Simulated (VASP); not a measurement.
# Zr3Ag (Pm-3m) in VASP: settings compared, part 2 of 2

VASP 6.6.1. The steps go on from the part before.

## 3. Relaxation of cell and atoms, BLYP+D3(BJ)

File INCAR:

```
AGGAC    = 1.0          
AGGAX    = 1.0          
ALDAC    = 0.0          
ALDAX    = 1.0          
ALGO     = Normal         # electronic algorithm
EDIFF    = 1E-6           # SCF threshold, eV
EDIFFG   = -0.02          # ionic threshold
ENCUT    = 600            # plane-wave cutoff, eV
GGA      = B5             # functional
IBRION   = 2              # ionic algorithm
ISIF     = 3              # what is computed and relaxed
ISMEAR   = 0              # smearing method
IVDW     = 12             # dispersion correction
LASPH    = T              # aspherical terms in the spheres
LCHARG   = F              # write CHGCAR
LREAL    = F              # projectors in reciprocal space
LWAVE    = F              # write WAVECAR
NELM     = 80             # most SCF steps
NSW      = 60             # ionic steps
PREC     = Accurate       # precision mode
SIGMA    = 0.1            # smearing width, eV
VDW_A1   = 0.4298       
VDW_A2   = 4.2359       
VDW_S6   = 1.0          
VDW_S8   = 2.6996
```

File KPOINTS:

```
k-points
0
Gamma
  5 5 5
```

File POSCAR:

```
Zr3Ag
1.0
    4.4164950000      0.0000000000      0.0000000000
    0.0000000000      4.4164950000      0.0000000000
    0.0000000000      0.0000000000      4.4164950000
Zr Ag
3 1
Direct
    0.5000000000      0.5000000000      0.0000000000
    0.0000000000      0.5000000000      0.5000000000
    0.5000000000      0.0000000000      0.5000000000
    0.0000000000      0.0000000000      0.0000000000
```

Potentials or basis: VASP PAW PBE potentials, release 64 (Zr_sv, Ag).

On the command line:

```console
> cat potpaw_PBE.64/Zr_sv/POTCAR potpaw_PBE.64/Ag/POTCAR > POTCAR
> mpirun -np 1 vasp_std > vasp.out
```

OUTCAR:

```text
EDIFF = 1E-6
   EDIFFG = -0.02
   ENCUT = 600
   GGA = B5
   IBRION = 2
   ISIF = 3
   ISMEAR = 0
   IVDW = 12
   LASPH = T
   LREAL = F
   NELM = 80
   NSW = 60
   PREC = Accurate
 IVDW          = 12

 ion  position               nearest neighbor table
   1  0.500  0.500  0.000-   2 3.12   3 3.12   4 3.12   2 3.12   3 3.12   3 3.12   4 3.12   3 3.12
                             2 3.12   4 3.12   2 3.12   4 3.12
   2  0.000  0.500  0.500-   1 3.12   3 3.12   4 3.12   1 3.12   4 3.12   3 3.12   4 3.12   4 3.12
                             1 3.12   3 3.12   1 3.12   3 3.12
   3  0.500  0.000  0.500-   1 3.12   2 3.12   4 3.12   1 3.12   4 3.12   1 3.12   2 3.12   1 3.12
                             2 3.12   4 3.12   4 3.12   2 3.12
   4  0.000  0.000  0.000-   1 3.12   2 3.12   3 3.12   2 3.12   3 3.12   1 3.12   2 3.12   2 3.12
                             1 3.12   3 3.12   3 3.12   1 3.12

  LATTYP: Found a simple cubic cell.
 ALAT       =     4.4164950000

  Lattice vectors:

 A1 = (   4.4164950000,   0.0000000000,   0.0000000000)
 A2 = (   0.0000000000,   4.4164950000,   0.0000000000)
 A3 = (   0.0000000000,   0.0000000000,   4.4164950000)

Analysis of symmetry for initial positions (statically):
=====================================================================
 Subroutine PRICEL returns:
 Original cell was already a primitive cell.

 Routine SETGRP: Setting up the symmetry group for a
 simple cubic supercell.

 Subroutine GETGRP returns: Found 48 space group operations
[... 9 lines left out ...]

 Routine SETGRP: Setting up the symmetry group for a
 simple cubic supercell.

 Subroutine GETGRP returns: Found 48 space group operations
[... 11 lines left out ...]
                                     Primitive cell

  volume of cell :      86.1456

  direct lattice vectors                    reciprocal lattice vectors
     4.416495000  0.000000000  0.000000000     0.226423895  0.000000000  0.000000000
     0.000000000  4.416495000  0.000000000     0.000000000  0.226423895  0.000000000
     0.000000000  0.000000000  4.416495000     0.000000000  0.000000000  0.226423895

  length of vectors
     4.416495000  4.416495000  4.416495000     0.226423895  0.226423895  0.226423895

  position of ions in fractional coordinates (direct lattice)
     0.500000000  0.500000000  0.000000000
     0.000000000  0.500000000  0.500000000
     0.500000000  0.000000000  0.500000000
     0.000000000  0.000000000  0.000000000

  ion indices of the primitive-cell ions
   primitive index   ion index
                 1           1
                 2           2
                 3           3
                 4           4

----------------------------------------------------------------------------------------

 KPOINTS: k-points

Automatic generation of k-mesh.
 Grid dimensions read from file:
 generate k-points for:    5    5    5

 Generating k-lattice:

  Cartesian coordinates                     Fractional coordinates (reciprocal lattice)
     0.045284779  0.000000000  0.000000000     0.200000000  0.000000000  0.000000000
     0.000000000  0.045284779  0.000000000     0.000000000  0.200000000  0.000000000
     0.000000000  0.000000000  0.045284779     0.000000000  0.000000000  0.200000000

  Length of vectors
     0.045284779  0.045284779  0.045284779

  Shift w.r.t. Gamma in fractional coordinates (k-lattice)
     0.000000000  0.000000000  0.000000000

 Subroutine IBZKPT returns following result:
 ===========================================

 Found     10 irreducible k-points:

 Following reciprocal coordinates:
            Coordinates               Weight
  0.000000  0.000000  0.000000      1.000000
  0.200000  0.000000  0.000000      6.000000
  0.400000  0.000000  0.000000      6.000000
  0.200000  0.200000  0.000000     12.000000
  0.400000  0.200000  0.000000     24.000000
  0.400000  0.400000  0.000000     12.000000
  0.200000  0.200000  0.200000      8.000000
  0.400000  0.200000  0.200000     24.000000
  0.400000  0.400000  0.200000     24.000000
  0.400000  0.400000  0.400000      8.000000
   k-points           NKPTS =     10   k-points in BZ     NKDIM =     10   number of bands    NBANDS=     28
   number of dos      NEDOS =    301   number of ions     NIONS =      4
   total plane-waves  NPLWV =  46656
   dimension x,y,z NGX =    36 NGY =   36 NGZ =   36
   dimension x,y,z NGXF=    72 NGYF=   72 NGZF=   72
   ions per type =               3   1
   NGX,Y,Z   is equivalent  to a cutoff of  13.55, 13.55, 13.55 a.u.
   NGXF,Y,Z  is equivalent  to a cutoff of  27.10, 27.10, 27.10 a.u.
 SYSTEM =  unknown system
   PREC   = accura    normal or accurate (medium, high low for compatibility)
   ISTART =      0    job   : 0-new  1-cont  2-samecut
   ICHARG =      2    charge: 1-file 2-atom 10-const
   ISPIN  =      1    spin polarized calculation?
   LNONCOLLINEAR =      F non collinear calculations
   LSORBIT =      F    spin-orbit coupling
   LASPH  =      T    aspherical Exc in radial PAW
   ENCUT  =  600.0 eV  44.10 Ry    6.64 a.u.   8.82  8.82  8.82*2*pi/ulx,y,z
   NELM   =     80;   NELMIN=  2; NELMDL= -5     # of ELM steps
   EDIFF  = 0.1E-05   stopping-criterion for ELM
   LREAL  =      F    real-space projection
   EDIFFG = -.2E-01   stopping-criterion for IOM
   NSW    =     60    number of steps for IOM
   IBRION =      2    ionic relax: 0-MD 1-quasi-New 2-CG
   NFREE  =      1    steps in history (QN), initial steepest desc. (CG)
   ISIF   =      3    stress and relaxation
   ISYM   =      2    0-nonsym 1-usesym 2-fastsym
   POTIM  = 0.5000    time-step for ionic-motion
   TEBEG  =    0.0;   TEEND  =   0.0 temperature during run
   PSTRESS=    0.0 pullay stress
   NELECT =      47.0000    total number of electrons
   NUPDOWN=      -1.0000    fix difference up-down
   EMIN   =  10.00;   EMAX   =-10.00  energy-range for DOS
   EFERMI =   0.00;   METHOD = LEGACY
   ISMEAR =     0;   SIGMA  =   0.10  broadening in eV -4-tet -1-fermi 0-gaus
   EFERMI_NEDOS =   21; number of points for ismear=-14 and -15
   IALGO  =     38    algorithm
   IMIX   =      4    mixing-type and parameters
     AMIX     =   0.40;   BMIX     =  1.00
     AMIX_MAG =   1.60;   BMIX_MAG =  1.00
  volume/ion in A,a.u.               =      21.54       145.33
  Fermi-wavevector in a.u.,A,eV,Ry     =   1.337713  2.527912 24.347310  1.789477
  Thomas-Fermi vector in A             =   2.466240
   LORBIT       =      0    0 simple, 1 ext, 2 COOP (PROOUT), +10 PAW based schemes
   GGA     = B5    functional components
   LHFCALC =     F    Hartree Fock is set to
   AEXX    =    0.0000 exact exchange contribution
   IVDW    =    12    specifies the selected vdW correction
   LEPSILON=     F    determine dielectric tensor
   LRPA    =     F    only Hartree local field effects (RPA)
 conjugate gradient relaxation of ions
 non-spin polarized calculation
 Gauss-broadening in eV      SIGMA  =   0.10
  energy-cutoff  :      600.00
  volume of cell :       86.15
 maximum number of plane-waves:      2899
 NGX is ok and might be reduce to    36
   NGX = 17   NGY = 17   NGZ = 17

--------------------------------------- Ionic step        1  -------------------------------------------

 number of electron      47.0000003 magnetization

 Free energy of the ion-electron system (eV)
  ---------------------------------------------------
  ext. energy  EPLUGINS =         0.00000000
  ---------------------------------------------------
  free energy    TOTEN  =       -24.01188306 eV

  energy without entropy =      -23.98379973  energy(sigma->0) =      -23.99784140

 E-fermi :   9.2800     XC(G=0): -10.7558

 val. band max:        9.2752128139   @ k =   0.4000   0.4000   0.2000
 cond. band min:       9.4488423703   @ k =   0.4000   0.4000   0.4000
 fundamental gap:      0.1736295564
 Fermi energy:         9.2800332109

 k-point     1 :       0.0000    0.0000    0.0000
  band No.  band energies     occupation
      1     -39.2616      2.00000
      2     -39.0707      2.00000
      3     -39.0707      2.00000
      4     -17.7140      2.00000
      5     -17.7140      2.00000
      6     -17.7140      2.00000
[... 380 lines left out ...]
  energy  without entropy=      -29.2631197819  energy(sigma->0) =      -29.27751975

--------------------------------------- Ionic step        3  -------------------------------------------

 number of electron      46.9999995 magnetization

 Free energy of the ion-electron system (eV)
  ---------------------------------------------------
  ext. energy  EPLUGINS =         0.00000000
  ---------------------------------------------------
  free energy    TOTEN  =       -23.74585666 eV

  energy without entropy =      -23.71528155  energy(sigma->0) =      -23.73056911

 E-fermi :  10.0862     XC(G=0): -11.0847

 val. band max:       10.0545250371   @ k =   0.2000   0.0000   0.0000
 cond. band min:      10.2842330167   @ k =   0.4000   0.4000   0.4000
 fundamental gap:      0.2297079796
 Fermi energy:        10.0861939075

 k-point     1 :       0.0000    0.0000    0.0000
  band No.  band energies     occupation
      1     -38.3124      2.00000
      2     -38.0610      2.00000
      3     -38.0610      2.00000
      4     -16.8572      2.00000
      5     -16.8572      2.00000
      6     -16.8572      2.00000
[... 334 lines left out ...]
  FREE ENERGIE OF THE ION-ELECTRON SYSTEM (eV)
  ---------------------------------------------------
  free  energy   TOTEN  =       -29.3987906808 eV

  energy  without entropy=      -29.3682155755  energy(sigma->0) =      -29.38350313

 reached required accuracy - stopping structural energy minimisation
```

It took 73 s on 1 thread of Intel Xeon 6975P-C (Granite Rapids), shared host; peak memory 0.23 GiB.

Results:

| Item | Value |
| --- | --- |
| Free energy | -29.3988 eV |
| Relaxed volume | 20.11 Å³/atom |
| Relaxed cell | a = 4.317 Å, b = 4.317 Å, c = 4.317 Å, α = 90.00°, β = 90.00°, γ = 90.00° |
| Space group after relaxing (to 0.05 Å) | Pm-3m (No. 221) |
| Energy gained by relaxing | 31.3 meV/atom |
| Ionic steps | 3 |
| Pressure after relaxing | -0.1 GPa |
| Dispersion energy per atom | -1.413 eV |

Step by step:
```csv
step,energy change (eV),largest force (eV/Å),pressure (GPa),volume (Å³)
1,0.0000,0.0000,-6.56,86.15
2,-0.0183,0.0000,7.58,75.61
3,-0.1252,0.0000,-0.08,80.43
```

Final structure:
```
Zr Ag
1.0
     4.31658    0.00000    0.00000
     0.00000    4.31658    0.00000
     0.00000    0.00000    4.31658
Zr Ag
3 1
Direct
  0.50000 0.50000 0.00000
  0.00000 0.50000 0.50000
  0.50000 0.00000 0.50000
  0.00000 0.00000 0.00000
```

Levels at points of the mesh, in eV from the Fermi level:
| k point | band 21 | band 22 | band 23 | band 24 | band 25 | band 26 | band 27 | band 28 |
| --- | --- | --- | --- | --- | --- | --- | --- | --- |
| (0.00, 0.00, 0.00) | -0.99 | -0.99 | -0.33 | -0.33 | 3.15 | 3.15 | 3.15 | 3.37 |

Caveat: the PAW data sets were made with another functional, which shifts forces and pressure a little; pairwise dispersion overbinds metals, which lowers pressure and volume.
